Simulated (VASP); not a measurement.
# Al2Zn (P-3m1) in VASP: settings compared, part 3 of 3

VASP 6.6.1.

## (5) Relaxation of cell and atoms, PBEsol+D3(BJ)

This run uses another cell than the first one, of 15.45 Å³/atom, 1.035 times its volume.

INCAR

```
SYSTEM = Al2Zn
ALGO     = Normal         ! electronic algorithm
EDIFF    = 1E-7           ! SCF threshold, eV
EDIFFG   = -0.01          ! ionic threshold
ENCUT    = 600            ! plane-wave cutoff, eV
GGA      = PS             ! functional
IBRION   = 2              ! ionic algorithm
ISIF     = 3              ! what is computed and relaxed
ISMEAR   = -1             ! smearing method
IVDW     = 12             ! dispersion correction
LASPH    = .True.         ! aspherical terms in the spheres
LCHARG   = .False.        ! write CHGCAR
LREAL    = .False.        ! projectors in reciprocal space
LWAVE    = .False.        ! write WAVECAR
NELM     = 60             ! most SCF steps
NSW      = 80             ! ionic steps
PREC     = Accurate       ! precision mode
SIGMA    = 0.01           ! smearing width, eV
```

KPOINTS

```
k-points
0
Gamma
  7 7 3
  0 0 0
```

POSCAR

```
Al2Zn
1.0
    2.8013100000      0.0000000000      0.0000000000
   -1.4006600000      2.4260100000      0.0000000000
    0.0000000000      0.0000000000      6.8219400000
Al Zn
2 1
Direct
    0.3333333333      0.6666666667      0.3315100000
    0.6666666667      0.3333333333      0.6684900000
    0.0000000000      0.0000000000      0.0000000000
```

Potentials or basis: VASP PAW PBE potentials, release 64 (Al, Zn).

Run with:

```console
cat potpaw_PBE.64/Al/POTCAR potpaw_PBE.64/Zn/POTCAR > POTCAR
mpirun -np 1 vasp_std > vasp.out
```

OUTCAR:

```text
SYSTEM = Al2Zn
   EDIFF = 1E-7
   EDIFFG = -0.01
   ENCUT = 600
   GGA = PS
   IBRION = 2
   ISIF = 3
   ISMEAR = -1
   IVDW = 12
   LASPH = .True.
   LREAL = .False.
   NELM = 60
   NSW = 80
   PREC = Accurate
 IVDW          = 12

 ion  position               nearest neighbor table
   1  0.333  0.667  0.332-   3 2.78   3 2.78   3 2.78   2 2.81   2 2.81   2 2.81
   2  0.667  0.333  0.668-   3 2.78   3 2.78   3 2.78   1 2.81   1 2.81   1 2.81
   3  0.000  0.000  0.000-   2 2.78   1 2.78   2 2.78   1 2.78   2 2.78   1 2.78

  LATTYP: Found a hexagonal cell.
 ALAT       =     2.8013100000
 C/A-ratio  =     2.4352677854

  Lattice vectors:

 A1 = (   2.8013100000,   0.0000000000,   0.0000000000)
 A2 = (  -1.4006600000,   2.4260100000,   0.0000000000)
 A3 = (   0.0000000000,   0.0000000000,   6.8219400000)

Analysis of symmetry for initial positions (statically):
=====================================================================
 Subroutine PRICEL returns:
 Original cell was already a primitive cell.

 Routine SETGRP: Setting up the symmetry group for a
 hexagonal supercell.

 Subroutine GETGRP returns: Found 12 space group operations
 (whereof 12 operations were pure point group operations)
 out of a pool of 24 trial point group operations.

[... 153 lines left out ...]

 Free energy of the ion-electron system (eV)
  ---------------------------------------------------
  ext. energy  EPLUGINS =         0.00000000
  ---------------------------------------------------
  free energy    TOTEN  =        -9.72298780 eV

  energy without entropy =       -9.72171591  energy(sigma->0) =       -9.72235185

------------------------ aborting loop because EDIFF is reached ----------------------------------------

 Edisp (eV)   -1.03074

 E8    (eV) :    -0.6846
[... 108 lines left out ...]
  FREE ENERGIE OF THE ION-ELECTRON SYSTEM (eV)
  ---------------------------------------------------
  free  energy   TOTEN  =       -10.7702218138 eV

  energy  without entropy=      -10.7685764731  energy(sigma->0) =      -10.76939914

[... ionic steps 4 to 7 ...]

--------------------------------------- Ionic step        8  -------------------------------------------

 number of electron      17.9999998 magnetization

------------------------ aborting loop because EDIFF is reached ----------------------------------------
[... 77 lines left out ...]
--------------------------------------- Ionic step       10  -------------------------------------------

 number of electron      17.9999998 magnetization

 Free energy of the ion-electron system (eV)
  ---------------------------------------------------
  ext. energy  EPLUGINS =         0.00000000
  ---------------------------------------------------
  free energy    TOTEN  =        -9.70908845 eV

  energy without entropy =       -9.70782101  energy(sigma->0) =       -9.70845473

 E-fermi :   6.8992     XC(G=0): -11.0143

 val. band max:        6.8965546809   @ k =   0.2857   0.2857   0.3333
 cond. band min:       6.9312824646   @ k =   0.4286   0.0000   0.3333
 fundamental gap:      0.0347277837
 Fermi energy:         6.8991831601

 k-point     1 :       0.0000    0.0000    0.0000
  band No.  band energies     occupation
      1      -4.4059      2.00000
      2      -1.6323      2.00000
      3      -1.2629      2.00000
      4      -0.6863      2.00000
      5      -0.6863      2.00000
      6      -0.3909      2.00000
      7      -0.3265      2.00000
      8      -0.3264      2.00000
      9       8.0544      0.00000
     10       8.7303      0.00000
     11      19.2186      0.00000
     12      19.2186      0.00000
     13      19.5336      0.00000
[... 336 lines left out ...]
  FREE ENERGIE OF THE ION-ELECTRON SYSTEM (eV)
  ---------------------------------------------------
  free  energy   TOTEN  =       -10.7747539006 eV

  energy  without entropy=      -10.7734864533  energy(sigma->0) =      -10.77412018

 reached required accuracy - stopping structural energy minimisation
```

OSZICAR:

```text
N       E                     dE             d eps       ncg     rms          rms(c)
DAV:   1     0.568227102114E+02    0.56823E+02   -0.92005E+03   520   0.167E+03
DAV:   2    -0.832755420763E+01   -0.65150E+02   -0.63085E+02   530   0.254E+02
DAV:   3    -0.105069147001E+02   -0.21794E+01   -0.21409E+01   675   0.473E+01
[... 82 lines left out ...]
DAV:   2    -0.970911693198E+01    0.12611E-03   -0.60870E-04   635   0.719E-01    0.363E-02
DAV:   3    -0.970909689823E+01    0.20034E-04   -0.36944E-05   635   0.134E-01    0.197E-02
DAV:   4    -0.970908872297E+01    0.81753E-05   -0.67945E-06   701   0.481E-02    0.344E-03
DAV:   5    -0.970908851049E+01    0.21248E-06   -0.68923E-07   660   0.133E-02    0.106E-03
DAV:   6    -0.970908845395E+01    0.56537E-07   -0.93315E-08   285   0.342E-03
  10 F= -.10774754E+02 E0= -.10774120E+02  d E =-.202425E-04
```

CONTCAR:

```text
Al2Zn
   1.00000000000000
     2.7540602696287935    0.0000000971700166   -0.0000000000000000
    -1.3770349663274801    2.3850902634759454   -0.0000000000000000
     0.0000000000000000   -0.0000000000000000    6.8305932003182210
  Al              Zn
     2     1
Direct
     0.3333333332999970    0.6666666667000030    0.3329073726134638
     0.6666666667000030    0.3333333332999970    0.6670926273865361
     0.0000000000000000    0.0000000000000000    0.0000000000000000

  0.00000000E+00  0.00000000E+00  0.00000000E+00
  0.00000000E+00  0.00000000E+00  0.00000000E+00
  0.00000000E+00  0.00000000E+00  0.00000000E+00
```

Wall time 59 s (1 thread of Intel Xeon Platinum 8488C (Sapphire Rapids), shared host); peak memory 0.19 GiB.

Results:

```
Free energy                            : -10.7748 eV
Relaxed volume                         : 14.96 Å³/atom
Relaxed cell                           : a = 2.754 Å, b = 2.754 Å, c = 6.831 Å, α = 90.00°, β = 90.00°, γ = 120.00°
Space group after relaxing (to 0.05 Å) : P-3m1 (No. 164)
Energy gained by relaxing              : 7.0 meV/atom
Ionic steps                            : 10
Pressure after relaxing                : 0.0 GPa
Band gap on the k mesh                 : zero (band 9 reaches 9.50 eV, above the bottom of band 10 at 5.95 eV)
Dispersion energy per atom             : -0.355 eV
```

The path:
| step | energy change (eV) | largest force (eV/Å) | pressure (GPa) | volume (Å³) |
| --- | --- | --- | --- | --- |
| 1 | 0.0000 | 0.0139 | -3.01 | 46.36 |
| 2 | -0.0160 | 0.0194 | 0.77 | 44.44 |
| 3 | -0.0165 | 0.0247 | 0.21 | 44.71 |
| 4 | -0.0199 | 0.0610 | 0.62 | 44.57 |
| 5 | -0.0199 | 0.0621 | 0.62 | 44.57 |
| 6 | -0.0208 | 0.0461 | -0.09 | 44.91 |
| 7 | -0.0208 | 0.0465 | -0.07 | 44.90 |
| 8 | -0.0210 | 0.0197 | -0.06 | 44.90 |
| 9 | -0.0210 | 0.0055 | -0.06 | 44.90 |
| 10 | -0.0210 | 0.0001 | 0.03 | 44.87 |

Final structure:
```
CELL_PARAMETERS angstrom
2.75406 0.00000 0.00000
-1.37703 2.38509 0.00000
0.00000 0.00000 6.83059
ATOMIC_POSITIONS crystal
Al 0.33333 0.66667 0.33291
Al 0.66667 0.33333 0.66709
Zn 0.00000 0.00000 0.00000
```

Levels at points of the mesh, in eV from the Fermi level:
| k point | band 5 | band 6 | band 7 | band 8 | band 9 | band 10 | band 11 | band 12 | band 13 |
| --- | --- | --- | --- | --- | --- | --- | --- | --- | --- |
| (0.00, 0.00, 0.00) | -7.59 | -7.29 | -7.23 | -7.23 | 1.16 | 1.83 | 12.32 | 12.32 | 12.63 |

Caveat: the k points lie up to 0.38 Å⁻¹ apart in the final cell; the PAW data sets were made with another functional, which shifts forces and pressure a little; pairwise dispersion overbinds metals, which lowers pressure and volume.

## (6) The runs side by side

```tsv
task	level	potentials or basis	cell	cutoff (eV)	gap on the mesh (eV)	pressure (GPa)	relaxed volume (Å³/atom)	largest force (eV/Å)
single point	PBEsol+D3(BJ)	VASP PAW PBE potentials, release 64 (Al, Zn)	a = 2.753, b = 2.753, c = 6.827 Å, angles 90.0, 90.0, 120.0°, 3 atoms	520	none	0.2	-	-
relaxation of cell and atoms	LDA	VASP PAW LDA potentials, release 64 (Al, Zn)	relaxed from a = 2.801, b = 2.801, c = 6.822 Å, angles 90.0, 90.0, 120.0°, 3 atoms	600	none	0.0	15.21	0.01
relaxation of cell and atoms	BLYP+D3(BJ)	VASP PAW PBE potentials, release 64 (Al, Zn)	relaxed from a = 2.801, b = 2.801, c = 6.822 Å, angles 90.0, 90.0, 120.0°, 3 atoms	600	none	0.0	15.26	0.01
relaxation of cell and atoms	PBEsol+D3(BJ)	VASP PAW PBE potentials, release 64 (Al, Zn)	relaxed from a = 2.801, b = 2.801, c = 6.822 Å, angles 90.0, 90.0, 120.0°, 3 atoms	600	none	0.0	14.96	-
```

Alike in all rows: no spin polarisation; k mesh 7 × 7 × 3; smearing fermi-dirac 0.01 eV.

Caveats: all runs use coarse meshes; the PAW data sets were made with another functional, which shifts forces and pressure a little (some runs); pairwise dispersion overbinds metals, which lowers pressure and volume (some runs).

Total energies depend on the potentials used, so only differences within one code and one set of settings carry meaning.
